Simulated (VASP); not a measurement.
# CdIn (P-6m2) in VASP: a series of runs

The runs below take CdIn through single point, with r2SCAN.

Everything below comes from runs of VASP 6.6.1. Logs are shortened: lines on timing, memory, paths and dates and some standing lists are left out, and cuts for length are marked.

## Step 1: The cell of the first run

It takes space group P-6m2 (No. 187, hexagonal). Conventional cell: a = 3.153 Å, b = 3.153 Å, c = 5.625 Å, α = 90.00°, β = 90.00°, γ = 120.00°. Cd (site symmetry -6m2) has 6 Cd at 3.15 Å and 6 In at 3.35 Å within 4.1 Å. Within 4.1 Å of In (site symmetry -6m2) lie 6 In at 3.15 Å and 6 Cd at 3.35 Å.

## Step 2: Single point, r2SCAN (uniaxial strain along c: -3.0 %)

Contents of POSCAR:

```
CdIn
1.0
    3.1525181423      0.0000000000      0.0000000000
   -1.5762590712      2.7301607971      0.0000000000
    0.0000000000      0.0000000000      5.6247217057
Cd In
1 1
Direct
    0.0000000000      0.0000000000      0.5000000000
    0.6666666667      0.3333333333      0.0000000000
```

Contents of INCAR.step1:

```
SYSTEM = CdIn
  ALGO = Normal
  EDIFF = 1E-4
  ENCUT = 520
  GGA = PE
  ISMEAR = 0
  LASPH = .TRUE.
  LCHARG = .FALSE.
  LREAL = .FALSE.
  LWAVE = .TRUE.
  NBANDS = 20
  NELM = 60
  PREC = Accurate
  SIGMA = 0.1
```

Contents of INCAR.step2:

```
SYSTEM = CdIn
  ALGO = Normal
  EDIFF = 1E-6
  ENCUT = 520
  ISIF = 2
  ISMEAR = 0
  ISTART = 1
  LASPH = .TRUE.
  LCHARG = .FALSE.
  LMIXTAU = .TRUE.
  LREAL = .FALSE.
  LWAVE = .FALSE.
  METAGGA = R2SCAN
  NBANDS = 20
  NELM = 60
  PREC = Accurate
  SIGMA = 0.1
```

Contents of KPOINTS:

```
k-points
0
G
  15 15 8
  0 0 0
```

Potentials or basis: VASP PAW PBE potentials, release 64 (Cd, In_d).

Started as:

```sh
$ cat potpaw_PBE.64/Cd/POTCAR potpaw_PBE.64/In_d/POTCAR > POTCAR
$ cp INCAR.step1 INCAR
$ mpirun -np 1 vasp_std > vasp.out
$ cp INCAR.step2 INCAR
$ mpirun -np 1 vasp_std > vasp.out
```

OUTCAR:

```text
SYSTEM = CdIn
   EDIFF = 1E-6
   ENCUT = 520
   ISIF = 2
   ISMEAR = 0
   ISTART = 1
   LASPH = .TRUE.
   LREAL = .FALSE.
   METAGGA = R2SCAN
   NELM = 60
   PREC = Accurate

 ion  position               nearest neighbor table
   1  0.000  0.000  0.500-   2 3.35   2 3.35   2 3.35   2 3.35   2 3.35   2 3.35
   2  0.667  0.333  0.000-   1 3.35   1 3.35   1 3.35   1 3.35   1 3.35   1 3.35

  LATTYP: Found a hexagonal cell.
 ALAT       =     3.1525181423
 C/A-ratio  =     1.7841996308

  Lattice vectors:

 A1 = (   3.1525181423,   0.0000000000,   0.0000000000)
 A2 = (  -1.5762590712,   2.7301607971,   0.0000000000)
 A3 = (   0.0000000000,   0.0000000000,   5.6247217057)

Analysis of symmetry for initial positions (statically):
=====================================================================
 Subroutine PRICEL returns:
 Original cell was already a primitive cell.

 Routine SETGRP: Setting up the symmetry group for a
 hexagonal supercell.

 Subroutine GETGRP returns: Found 12 space group operations
 (whereof 12 operations were pure point group operations)
 out of a pool of 24 trial point group operations.

The static configuration has the point symmetry D_3h.

Analysis of symmetry for dynamics (positions and initial velocities):
=====================================================================
 Subroutine PRICEL returns:
 Original cell was already a primitive cell.

 Routine SETGRP: Setting up the symmetry group for a
 hexagonal supercell.

 Subroutine GETGRP returns: Found 12 space group operations
 (whereof 12 operations were pure point group operations)
 out of a pool of 24 trial point group operations.

The dynamic configuration has the point symmetry D_3h.

 Subroutine INISYM returns: Found 12 space group operations
 (whereof 12 operations are pure point group operations),
 and found     1 'primitive' translations

----------------------------------------------------------------------------------------

                                     Primitive cell

  volume of cell :      48.4113

  direct lattice vectors                    reciprocal lattice vectors
     3.152518142  0.000000000  0.000000000     0.317206739  0.183139396  0.000000000
    -1.576259071  2.730160797  0.000000000     0.000000000  0.366278792  0.000000000
     0.000000000  0.000000000  5.624721706     0.000000000  0.000000000  0.177786574

  length of vectors
     3.152518142  3.152518142  5.624721706     0.366278792  0.366278792  0.177786574

  position of ions in fractional coordinates (direct lattice)
     0.000000000  0.000000000  0.500000000
     0.666666667  0.333333333  0.000000000

  ion indices of the primitive-cell ions
   primitive index   ion index
                 1           1
                 2           2

----------------------------------------------------------------------------------------

 KPOINTS: k-points

Automatic generation of k-mesh.
 Grid dimensions read from file:
 generate k-points for:   15   15    8

 Generating k-lattice:

  Cartesian coordinates                     Fractional coordinates (reciprocal lattice)
     0.021147116  0.012209293  0.000000000     0.066666667  0.000000000  0.000000000
     0.000000000  0.024418586  0.000000000     0.000000000  0.066666667  0.000000000
     0.000000000  0.000000000  0.022223322     0.000000000  0.000000000  0.125000000

  Length of vectors
     0.024418586  0.024418586  0.022223322

  Shift w.r.t. Gamma in fractional coordinates (k-lattice)
     0.000000000  0.000000000  0.000000000

 Subroutine IBZKPT returns following result:
 ===========================================

 Found    135 irreducible k-points:

 Following reciprocal coordinates:
            Coordinates               Weight
  0.000000  0.000000  0.000000      1.000000
  0.066667 -0.000000  0.000000      6.000000
  0.133333 -0.000000  0.000000      6.000000
  0.200000 -0.000000  0.000000      6.000000
  0.266667 -0.000000  0.000000      6.000000
  0.333333 -0.000000  0.000000      6.000000
[... 16 lines left out ...]
  0.333333  0.200000  0.000000     12.000000
  0.400000  0.200000  0.000000      6.000000
 [... further k-points ...]
   k-points           NKPTS =    135   k-points in BZ     NKDIM =    135   number of bands    NBANDS=     20
   number of dos      NEDOS =    301   number of ions     NIONS =      2
   total plane-waves  NPLWV =  24192
   dimension x,y,z NGX =    24 NGY =   24 NGZ =   42
   dimension x,y,z NGXF=    48 NGYF=   48 NGZF=   84
   ions per type =               1   1
   NGX,Y,Z   is equivalent  to a cutoff of  12.66, 12.66, 12.41 a.u.
   NGXF,Y,Z  is equivalent  to a cutoff of  25.31, 25.31, 24.83 a.u.
 SYSTEM =  CdIn
   PREC   = accura    normal or accurate (medium, high low for compatibility)
   ISTART =      1    job   : 0-new  1-cont  2-samecut
   ICHARG =      0    charge: 1-file 2-atom 10-const
   ISPIN  =      1    spin polarized calculation?
   LNONCOLLINEAR =      F non collinear calculations
   LSORBIT =      F    spin-orbit coupling
   LASPH  =      T    aspherical Exc in radial PAW
   ENCUT  =  520.0 eV  38.22 Ry    6.18 a.u.   5.86  5.86 10.46*2*pi/ulx,y,z
   NELM   =     60;   NELMIN=  2; NELMDL=  0     # of ELM steps
   EDIFF  = 0.1E-05   stopping-criterion for ELM
   LREAL  =      F    real-space projection
   EDIFFG = 0.1E-04   stopping-criterion for IOM
   NSW    =      0    number of steps for IOM
   IBRION =     -1    ionic relax: 0-MD 1-quasi-New 2-CG
   NFREE  =      0    steps in history (QN), initial steepest desc. (CG)
   ISIF   =      2    stress and relaxation
   ISYM   =      2    0-nonsym 1-usesym 2-fastsym
   POTIM  = 0.5000    time-step for ionic-motion
   TEBEG  =    0.0;   TEEND  =   0.0 temperature during run
   PSTRESS=    0.0 pullay stress
   NELECT =      25.0000    total number of electrons
   NUPDOWN=      -1.0000    fix difference up-down
   EMIN   =  10.00;   EMAX   =-10.00  energy-range for DOS
   EFERMI =   0.00;   METHOD = LEGACY
   ISMEAR =     0;   SIGMA  =   0.10  broadening in eV -4-tet -1-fermi 0-gaus
   EFERMI_NEDOS =   21; number of points for ismear=-14 and -15
   IALGO  =     38    algorithm
   IMIX   =      4    mixing-type and parameters
     AMIX     =   0.40;   BMIX     =  1.00
     AMIX_MAG =   1.60;   BMIX_MAG =  1.00
  volume/ion in A,a.u.               =      24.21       163.35
  Fermi-wavevector in a.u.,A,eV,Ry     =   1.313427  2.482017 23.471275  1.725090
  Thomas-Fermi vector in A             =   2.443750
   LORBIT       =      0    0 simple, 1 ext, 2 COOP (PROOUT), +10 PAW based schemes
   METAGGA = R2SCAN    functional components
   LHFCALC =     F    Hartree Fock is set to
   AEXX    =    0.0000 exact exchange contribution
   IVDW    =     0    specifies the selected vdW correction
   LEPSILON=     F    determine dielectric tensor
   LRPA    =     F    only Hartree local field effects (RPA)
 non-spin polarized calculation
 Gauss-broadening in eV      SIGMA  =   0.10
  energy-cutoff  :      520.00
  volume of cell :       48.41
 maximum number of plane-waves:      1320
 NGX is ok and might be reduce to    24
   NGX = 11   NGY = 11   NGZ = 21

 number of electron      24.9999989 magnetization

 Free energy of the ion-electron system (eV)
  ---------------------------------------------------
  ext. energy  EPLUGINS =         0.00000000
  ---------------------------------------------------
  free energy    TOTEN  =       -42.55908233 eV

  energy without entropy =      -42.55427922  energy(sigma->0) =      -42.55668077

 E-fermi :   5.3657     XC(G=0): -11.3216

 val. band max:        5.3645660308   @ k =   0.4667  -0.0000   0.3750
 cond. band min:       5.3745886460   @ k =   0.4000   0.1333   0.5000
 fundamental gap:      0.0100226151
 Fermi energy:         5.3657476584

 k-point     1 :       0.0000    0.0000    0.0000
  band No.  band energies     occupation
      1     -10.1478      2.00000
      2     -10.0120      2.00000
      3     -10.0120      2.00000
      4      -9.7323      2.00000
      5      -9.7323      2.00000
      6      -4.6135      2.00000
[... 12 lines left out ...]
     19      19.2694      0.00000
     20      19.2809      0.00000

 k-point     2 :       0.0667   -0.0000    0.0000
  band No.  band energies     occupation
      1     -10.1336      2.00000
      2     -10.0173      2.00000
      3      -9.9925      2.00000
      4      -9.7463      2.00000
      5      -9.7352      2.00000
      6      -4.5632      2.00000
[... 12 lines left out ...]
     19      19.8729      0.00000
     20      19.9975      0.00000

 k-point     3 :       0.1333   -0.0000    0.0000
  band No.  band energies     occupation
      1     -10.1087      2.00000
      2     -10.0177      2.00000
      3      -9.9370      2.00000
      4      -9.7854      2.00000
      5      -9.7434      2.00000
      6      -4.4472      2.00000
[... 12 lines left out ...]
     19      18.9433      0.00000
     20      20.0468      0.00000

 k-point     4 :       0.2000   -0.0000    0.0000
  band No.  band energies     occupation
      1     -10.1222      2.00000
      2      -9.9706      2.00000
      3      -9.8541      2.00000
      4      -9.8418      2.00000
      5      -9.7555      2.00000
      6      -4.3463      2.00000
[... 12 lines left out ...]
     19      17.6637      0.00000
     20      19.2107      0.00000

 k-point     5 :       0.2667   -0.0000    0.0000
  band No.  band energies     occupation
      1     -10.1624      2.00000
      2      -9.9051      2.00000
      3      -9.8954      2.00000
      4      -9.7694      2.00000
      5      -9.7571      2.00000
      6      -4.3785      2.00000
[... 12 lines left out ...]
     19      18.1879      0.00000
     20      18.2051      0.00000
[... 353 lines left out ...]
      6      -4.2187      2.00000
[... 12 lines left out ...]
     19      15.0038      0.00000
     20      19.5249      0.00000

 k-point    22 :       0.2667    0.2000    0.0000
  band No.  band energies     occupation
      1     -10.0607      2.00000
      2      -9.9772      2.00000
      3      -9.8825      2.00000
      4      -9.8404      2.00000
      5      -9.6413      2.00000
      6      -4.2325      2.00000
[... 12 lines left out ...]
     19      14.2425      0.00000
     20      20.6111      0.00000

 k-point    23 :       0.3333    0.2000    0.0000
  band No.  band energies     occupation
      1     -10.0707      2.00000
      2      -9.9936      2.00000
      3      -9.8596      2.00000
      4      -9.8022      2.00000
      5      -9.6552      2.00000
      6      -4.2562      2.00000
[... 12 lines left out ...]
     19      13.8906      0.00000
     20      20.7848      0.00000

 k-point    24 :       0.4000    0.2000    0.0000
  band No.  band energies     occupation
      1     -10.0751      2.00000
      2      -9.9990      2.00000
      3      -9.8666      2.00000
      4      -9.7533      2.00000
      5      -9.6799      2.00000
      6      -4.2660      2.00000
[... 12 lines left out ...]
     19      13.7831      0.00000
     20      20.7249      0.00000

 [... further k-points ...]
[... 5 lines left out ...]
  --------------------------------------------------------------------------------------
  -------------------------------------------------------------------------------------
  Total        0.1570466      0.1570466      0.2992192     -0.0000000      0.0000000      0.0000000
  in kB        5.1974725      5.1974725      9.9026907     -0.0000000      0.0000000      0.0000000
  external PRESSURE =       6.7658786 kB  Pullay stress =       0.0000000 kB

 VOLUME and BASIS-vectors are now :
 -----------------------------------------------------------------------------
  energy-cutoff  :      520.00
  volume of cell :       48.41
      direct lattice vectors                 reciprocal lattice vectors
     3.152518142  0.000000000  0.000000000     0.317206739  0.183139396  0.000000000
    -1.576259071  2.730160797  0.000000000     0.000000000  0.366278792  0.000000000
     0.000000000  0.000000000  5.624721706     0.000000000  0.000000000  0.177786574

 POSITION                                       TOTAL-FORCE (eV/Angst)
 -----------------------------------------------------------------------------------
      0.00000      0.00000      2.81236         0.000000     -0.000000      0.000000
      1.57626      0.91005      0.00000        -0.000000      0.000000      0.000000
 -----------------------------------------------------------------------------------
    total drift:                               -0.000000      0.000000      0.000000

  FREE ENERGIE OF THE ION-ELECTRON SYSTEM (eV)
  ---------------------------------------------------
  free  energy   TOTEN  =       -42.5590823262 eV

  energy  without entropy=      -42.5542792201  energy(sigma->0) =      -42.55668077
```

It took 2.3 min on 1 thread of Intel Xeon 6975P-C (Granite Rapids), shared host; peak memory 0.27 GiB.

Results:

- Free energy: -42.5591 eV
- Pressure: 0.7 GPa
- Band gap on the k mesh: zero (an odd number of electrons rules out a gap without spin polarisation)

Caveat: the cell differs from its parent crystal (uniaxial strain along c: -3.0 %); the PAW data sets were made with another functional, which shifts forces and pressure a little; spin-orbit coupling is left out, which moves the levels of the heavy elements.

(Continued in part 2 of 2.)

The gap in the log of VASP goes by the Fermi energy; the results here count the filled bands.